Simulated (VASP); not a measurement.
# LuSi2Rh2: the relaxed cell at several levels of theory, part 2 of 3

Which functional gives which lattice for LuSi2Rh2? The starting structure is a measured crystal structure from the Crystallography Open Database. The first relaxation on each setting starts from this cell expanded by 3 % in volume.

VASP 6.6.1.

Results so far: PBEsol 15.59 Å³ an atom; LDA 15.31 Å³ an atom; PBE 16.08 Å³ an atom.

## (5) Relaxation with PBEsol + D3(BJ)

Level of this step: PBEsol with D3(BJ), 4f electrons in the core; plane waves and PAW (Lu_3, Rh_pv, Si) (VASP).

D3 with Becke-Johnson damping keeps a finite attraction at short range. This run starts from the cell of an earlier relaxation, which isn't shown; the restart sets up the plane waves anew.

Input file INCAR:

```
SYSTEM = LuSi2Rh2
PREC = Accurate
ENCUT = 450
EDIFF = 1E-06
NELM = 100
ISMEAR = 1
SIGMA = 0.15
LREAL = .FALSE.
ALGO = Normal
GGA = PS
IVDW = 12
NBANDS = 29
LASPH = .TRUE.
LORBIT = 11
LWAVE = .FALSE.
LCHARG = .FALSE.
KPAR = 8
IBRION = 2
NSW = 50
ISIF = 3
EDIFFG = -0.006
```

Input file POSCAR:

```
LuSi2Rh2
1.0
   -3.9451947088      0.0000000000      0.0000000000
    0.0000000000      3.9451947088      0.0000000000
    1.9725973544     -1.9725973544     -4.8648574626
Lu Rh Si
1 2 2
Direct
    0.0000000000      0.0000000000      0.0000000000
    0.2500000000      0.7500000000      0.5000000000
    0.7500000000      0.2500000000      0.5000000000
    0.3806863843      0.3806863843      0.7613727685
    0.6193136157      0.6193136157      0.2386272315
```

Input file KPOINTS:

```
Automatic mesh
0
Gamma
8 8 8
0 0 0
```

The projector-augmented-wave data sets are Lu_3, Rh_pv and Si (PBE family, release 64).

Launch:

```sh
> mpirun -np 8 vasp_std
```

Log:

```text
[banner, memory and clock lines left out]
running    8 mpi-ranks, on    1 nodes
[...]
[... a notice as in an earlier step ...]

 [... a notice as in an earlier step ...]

 LDA part: xc-table for (Slater+PW92), standard interpolation
 POSCAR, INCAR and KPOINTS ok, starting setup
[...]
entering main loop
       N       E                     dE             d eps       ncg     rms          rms(c)
DAV:   1     0.349181367164E+03    0.34918E+03   -0.23968E+04  5573   0.164E+03
DAV:   2    -0.238778294468E+02   -0.37306E+03   -0.35971E+03  5484   0.659E+02
DAV:   3    -0.399361650681E+02   -0.16058E+02   -0.15490E+02  5604   0.113E+02
DAV:   4    -0.402174088423E+02   -0.28124E+00   -0.27926E+00  5270   0.115E+01
[...]
DAV:  11    -0.383519658340E+02    0.83883E-04   -0.10385E-03  4700   0.276E-01    0.601E-02
DAV:  12    -0.383519605840E+02    0.52499E-05   -0.69042E-05  5730   0.897E-02    0.116E-02
DAV:  13    -0.383519597500E+02    0.83403E-06   -0.33250E-06  3072   0.146E-02
[...]
DAV:   6    -0.383482105023E+02   -0.17110E-05   -0.16490E-06  2967   0.174E-02    0.245E-03
DAV:   7    -0.383482105723E+02   -0.69988E-07   -0.22364E-07  2106   0.107E-02
   2 F= -.40883778E+02 E0= -.40883610E+02  d E =0.479513E-04
 trial-energy change:    0.000048  1 .order    0.000037   -0.000075    0.000148
 step:   0.2746(harm=  0.3350)  dis= 0.00003  next Energy=   -40.883836 (dE=-0.100E-04)
[...]
N       E                     dE             d eps       ncg     rms          rms(c)
DAV:   1    -0.383519580124E+02   -0.37475E-02   -0.15615E-02  4744   0.140E+00    0.271E-01
DAV:   2    -0.383513544292E+02    0.60358E-03   -0.10093E-02  5119   0.817E-01    0.129E-01
DAV:   3    -0.383509682947E+02    0.38613E-03   -0.15674E-03  5232   0.363E-01    0.279E-02
DAV:   4    -0.383509542837E+02    0.14011E-04   -0.92524E-05  5444   0.809E-02    0.156E-02
DAV:   5    -0.383509521555E+02    0.21282E-05   -0.65379E-06  4306   0.207E-02    0.104E-02
DAV:   6    -0.383509510568E+02    0.10987E-05   -0.72352E-07  2314   0.127E-02    0.200E-03
DAV:   7    -0.383509509824E+02    0.74329E-07   -0.16774E-07  1901   0.990E-03
   3 F= -.40883833E+02 E0= -.40883667E+02  d E =-.693903E-05
[...]
reached required accuracy - stopping structural energy minimisation
```

Run time: 22 s. Hardware: 8 MPI ranks of Intel Xeon 6975P-C (Granite Rapids), shared host; peak memory 2.1 GiB; 2.2 min of CPU time.

From OUTCAR (step 5):

```text
 Edisp (eV)   -2.53557

 Edisp (eV)   -2.53288

  Total       0.00093     0.00093     0.01878     0.00000     0.00000     0.00000
  in kB       0.01973     0.01973     0.39763     0.00000     0.00000     0.00000
  external pressure =        0.15 kB  Pullay stress =        0.00 kB

 POSITION                                       TOTAL-FORCE (eV/Angst)
 -----------------------------------------------------------------------------------
      1.97230     -1.97230     -4.86443         0.000000     -0.000000      0.000000
      0.00000      1.97230     -2.43221         0.000000     -0.000000      0.000000
     -1.97230      0.00000     -2.43221        -0.000000      0.000000     -0.000000
     -0.00000      0.00000     -3.70362        -0.000000      0.000000     -0.001672
     -1.97230      1.97230     -1.16081         0.000000     -0.000000      0.001672
 -----------------------------------------------------------------------------------
    total drift:                               -0.000000      0.000000     -0.000000

  FREE ENERGIE OF THE ION-ELECTRON SYSTEM (eV)
  ---------------------------------------------------
  free  energy   TOTEN  =       -40.8838330008 eV

  energy  without entropy=      -40.8833343245  energy(sigma->0) =      -40.88366678

[... 2 parts as in an earlier step ...]

[... 2 further parts left out ...]
[key lines of the parts left out:]
E-fermi :   9.2673
```

With PBEsol + D3(BJ) the relaxed cell holds 15.138 Å³ an atom, -3.99 % against the measured cell, with a = 3.945 Å and c = 9.729 Å. That is -2.90 % from PBEsol.

## (6) Relaxation with r2SCAN

r2SCAN adds the kinetic-energy density, costs more than a GGA and is run with LASPH. This run starts from the cell of an earlier relaxation, which isn't shown; the restart sets up the plane waves anew.

INCAR: that of step 5 with these lines changed.

```diff
@@ -9,6 +9,5 @@
 ALGO = Normal
-GGA = PS
-IVDW = 12
+METAGGA = R2SCAN
+LASPH = .TRUE.
 NBANDS = 29
-LASPH = .TRUE.
 LORBIT = 11
```

Input file POSCAR:

```
LuSi2Rh2
1.0
   -4.0064724329      0.0000000000      0.0000000000
    0.0000000000      4.0064724329      0.0000000000
    2.0032362165     -2.0032362165     -4.9235004468
Lu Rh Si
1 2 2
Direct
    0.0000000000      0.0000000000      0.0000000000
    0.2500000000      0.7500000000      0.5000000000
    0.7500000000      0.2500000000      0.5000000000
    0.3795363237      0.3795363237      0.7590726473
    0.6204636763      0.6204636763      0.2409273527
```

KPOINTS is that of step 5.

Launch:

```sh
> mpirun -np 8 vasp_std
```

Log:

```text
[banner, memory and clock lines left out]
running    8 mpi-ranks, on    1 nodes
[...]
[... a notice as in an earlier step ...]

 [... a notice as in an earlier step ...]

 LDA part: xc-table for (None), standard interpolation
 POSCAR, INCAR and KPOINTS ok, starting setup
[...]
entering main loop
       N       E                     dE             d eps       ncg     rms          rms(c)
DAV:   1     0.275515598228E+03    0.27552E+03   -0.24636E+04  5521   0.168E+03
DAV:   2    -0.105616691111E+03   -0.38113E+03   -0.36803E+03  5495   0.660E+02
DAV:   3    -0.121258376167E+03   -0.15642E+02   -0.15109E+02  5550   0.114E+02
DAV:   4    -0.121538902761E+03   -0.28053E+00   -0.27877E+00  5296   0.117E+01
[...]
DAV:  13    -0.109723037068E+03    0.50826E-05   -0.51349E-05  4782   0.604E-02    0.151E-02
DAV:  14    -0.109723040458E+03   -0.33897E-05   -0.43782E-06  3217   0.162E-02    0.311E-03
DAV:  15    -0.109723041425E+03   -0.96770E-06   -0.52509E-07  2486   0.118E-02
   1 F= -.10972304E+03 E0= -.10972346E+03  d E =-.109723E+03
[...]
reached required accuracy - stopping structural energy minimisation
```

It took 29 s on 8 MPI ranks; peak memory 2 GiB.

OUTCAR, selected parts (step 6):

```text
  Total        0.0068905      0.0068905      0.0088132      0.0000000      0.0000000     -0.0000000
  in kB        0.1396898      0.1396898      0.1786685      0.0000000      0.0000000     -0.0000000
  external PRESSURE =       0.1526827 kB  Pullay stress =       0.0000000 kB

 POSITION                                       TOTAL-FORCE (eV/Angst)
 -----------------------------------------------------------------------------------
      0.00000      0.00000      0.00000        -0.000000      0.000000      0.000000
      0.00000      2.00324     -2.46175        -0.000000      0.000000      0.000000
     -2.00324     -0.00000     -2.46175         0.000000     -0.000000      0.000000
     -0.00000      0.00000     -3.73729        -0.000000      0.000000      0.001825
     -2.00324      2.00324     -1.18621         0.000000     -0.000000     -0.001825
 -----------------------------------------------------------------------------------
    total drift:                               -0.000000      0.000000     -0.000000

  FREE ENERGIE OF THE ION-ELECTRON SYSTEM (eV)
  ---------------------------------------------------
  free  energy   TOTEN  =      -109.7230414254 eV

  energy  without entropy=     -109.7243042722  energy(sigma->0) =     -109.72346237

[... 2 parts as in an earlier step ...]

[... 2 further parts left out ...]
[key lines of the parts left out:]
E-fermi :   8.8854
```

With r2SCAN the relaxed cell holds 15.806 Å³ an atom, +0.25 % against the measured cell, with a = 4.006 Å and c = 9.847 Å. That is +1.38 % from PBEsol.

## (7) Relaxation with r2SCAN + rVV10

rVV10 adds a nonlocal correlation energy for dispersion. This run starts from the cell of an earlier relaxation, which isn't shown; the restart sets up the plane waves anew.

INCAR: that of step 6 with these lines changed.

```diff
@@ -10,2 +10,6 @@
 METAGGA = R2SCAN
+LUSE_VDW = .TRUE.
+IVDW_NL = 2
+BPARAM = 11.95
+CPARAM = 0.0093
 LASPH = .TRUE.
```

Input file POSCAR:

```
LuSi2Rh2
1.0
   -3.9975212573      0.0000000000      0.0000000000
    0.0000000000      3.9975212573      0.0000000000
    1.9987606287     -1.9987606287     -4.9146592409
Lu Rh Si
1 2 2
Direct
    0.0000000000      0.0000000000      0.0000000000
    0.2500000000      0.7500000000      0.5000000000
    0.7500000000      0.2500000000      0.5000000000
    0.3797217525      0.3797217525      0.7594435051
    0.6202782475      0.6202782475      0.2405564949
```

KPOINTS is that of step 6.

Launch:

```sh
> mpirun -np 8 vasp_std
```

Log:

```text
[banner, memory and clock lines left out]
running    8 mpi-ranks, on    1 nodes
[...]
[... a notice as in an earlier step ...]

|                                                                             |
|               ----> ADVICE to this user running VASP <----                  |
|                                                                             |
|     You have switched on vdW-DFT.                                           |
|     This routine was written and supplied by Jiri Klimes. We recommend      |
|     that you carefully read and cite the following publications:            |
|       J. Klimes, D.R. Bowler, A. Michelides                                 |
|          J. Phys.: Cond Matt. 22 022201 (2010)                              |
|       J. Klimes, D.R. Bowler, A. Michelides                                 |
|          Phys. Rev. B. 83, 195131 (2011)                                    |
|     and references therein.                                                 |
[...]
Total rVV10 correction in eV:      0.9526765    53.9294502
Total rVV10 correction in eV:      0.9526765    53.9294502
Total rVV10 correction in eV:      0.9526765    53.9294502
DAV:  15    -0.108767611860E+03   -0.82434E-06   -0.57238E-07  2466   0.107E-02
Total rVV10 correction in eV:      0.9526770    53.9294502
Total rVV10 correction in eV:      0.9526770    53.9294502
Total rVV10 correction in eV:      0.9526770    53.9294502
Total rVV10 correction in eV:      0.9526770    53.9294502
Total rVV10 correction in eV:      0.9526770    53.9294502
Total rVV10 correction in eV:      0.9526770    53.9294502
Total rVV10 correction in eV:      0.9526770    53.9294502
Total rVV10 correction in eV:      0.9526770    53.9294502
Total rVV10 correction in eV:      0.9526787    53.9294502
Total rVV10 correction in eV:      0.9526787    53.9294502
Total rVV10 correction in eV:      0.9526787    53.9294502
Total rVV10 correction in eV:      0.9526787    53.9294502
Total rVV10 correction in eV:      0.9526787    53.9294502
Total rVV10 correction in eV:      0.9526787    53.9294502
Total rVV10 correction in eV:      0.9526787    53.9294502
Total rVV10 correction in eV:      0.9526787    53.9294502
   1 F= -.10876761E+03 E0= -.10876796E+03  d E =-.108768E+03
[...]
reached required accuracy - stopping structural energy minimisation
```

The job ended after 64 s (8 MPI ranks; peak memory 3 GiB).

Parts of OUTCAR (step 7):

```text
  Total       -0.0088493     -0.0088493     -0.0048549      0.0000000     -0.0000000      0.0000000
  in kB       -0.1805275     -0.1805275     -0.0990421      0.0000000     -0.0000000      0.0000000
  external PRESSURE =      -0.1533657 kB  Pullay stress =       0.0000000 kB

 POSITION                                       TOTAL-FORCE (eV/Angst)
 -----------------------------------------------------------------------------------
      0.00000      0.00000      0.00000        -0.000000     -0.000000      0.000000
      0.00000      1.99876     -2.45733        -0.000000     -0.000000      0.000000
     -1.99876     -0.00000     -2.45733        -0.000000     -0.000000      0.000000
      0.00000     -0.00000     -3.73241         0.000000     -0.000000     -0.002365
     -1.99876      1.99876     -1.18225        -0.000000      0.000000      0.002365
 -----------------------------------------------------------------------------------
    total drift:                               -0.000000      0.000000     -0.000000

  FREE ENERGIE OF THE ION-ELECTRON SYSTEM (eV)
  ---------------------------------------------------
  free  energy   TOTEN  =      -108.7676118596 eV

  energy  without entropy=     -108.7686628947  energy(sigma->0) =     -108.76796220

[... 2 parts as in an earlier step ...]

[... 2 further parts left out ...]
[key lines of the parts left out:]
E-fermi :   8.9388
```

With r2SCAN + rVV10 the relaxed cell holds 15.707 Å³ an atom, -0.38 % against the measured cell, with a = 3.998 Å and c = 9.829 Å. That is +0.75 % from PBEsol.

## (8) Relaxation with rev-vdW-DF2

rev-vdW-DF2 revises the exchange of vdW-DF2 for solids. This run starts from the cell of an earlier relaxation, which isn't shown; the restart sets up the plane waves anew.

INCAR: that of step 7 with these lines changed.

```diff
@@ -9,7 +9,8 @@
 ALGO = Normal
-METAGGA = R2SCAN
+GGA = MK
+AGGAC = 0
 LUSE_VDW = .TRUE.
-IVDW_NL = 2
-BPARAM = 11.95
-CPARAM = 0.0093
+PARAM1 = 0.1234
+PARAM2 = 0.711357
+ZAB_VDW = -1.8867
 LASPH = .TRUE.
```

Input file POSCAR:

```
LuSi2Rh2
1.0
   -4.0108186264      0.0000000000      0.0000000000
    0.0000000000      4.0108186264      0.0000000000
    2.0054093132     -2.0054093132     -4.9274232215
Lu Rh Si
1 2 2
Direct
    0.0000000000      0.0000000000      0.0000000000
    0.2500000000      0.7500000000      0.5000000000
    0.7500000000      0.2500000000      0.5000000000
    0.3801188936      0.3801188936      0.7602377873
    0.6198811064      0.6198811064      0.2397622127
```

KPOINTS is that of step 7.

Launch:

```sh
> mpirun -np 8 vasp_std
```

Log:

```text
[banner, memory and clock lines left out]
running    8 mpi-ranks, on    1 nodes
[...]
[... a notice as in an earlier step ...]

 [... a notice as in an earlier step ...]

 [... a notice as in an earlier step ...]

 LDA part: xc-table for (Slater+PW92), standard interpolation
 POSCAR, INCAR and KPOINTS ok, starting setup
[...]
entering main loop
       N       E                     dE             d eps       ncg     rms          rms(c)
DAV:   1     0.360852582035E+03    0.36085E+03   -0.23960E+04  5557   0.162E+03
DAV:   2    -0.101068320038E+02   -0.37096E+03   -0.35828E+03  5471   0.646E+02
DAV:   3    -0.265214339259E+02   -0.16415E+02   -0.15625E+02  5626   0.112E+02
DAV:   4    -0.268446493506E+02   -0.32322E+00   -0.32158E+00  5299   0.121E+01
[...]
DAV:  12    -0.253265162626E+02    0.11969E-04   -0.18145E-04  5656   0.133E-01    0.226E-02
DAV:  13    -0.253265111731E+02    0.50895E-05   -0.15145E-05  4313   0.321E-02    0.884E-03
DAV:  14    -0.253265109449E+02    0.22826E-06   -0.26367E-06  3214   0.139E-02
   1 F= -.25326511E+02 E0= -.25326412E+02  d E =-.253265E+02
[...]
reached required accuracy - stopping structural energy minimisation
```

Run time: 43 s. Hardware: 8 MPI ranks; peak memory 3.6 GiB.

(Continued in part 3 of 3.)

[Lines on the potential files, build, host, timing and source positions are cut from VASP's logs without a mark.]

[Logs are printed without paths, hosts, clocks, repeated set-up lines and the standing remarks that a program may print on its own settings, such as how far it seeks lower states.]

[Hosts, paths, dates, database ids (printed as entryN), source tags and the programs' standing remarks are cut or masked in the printed files.]
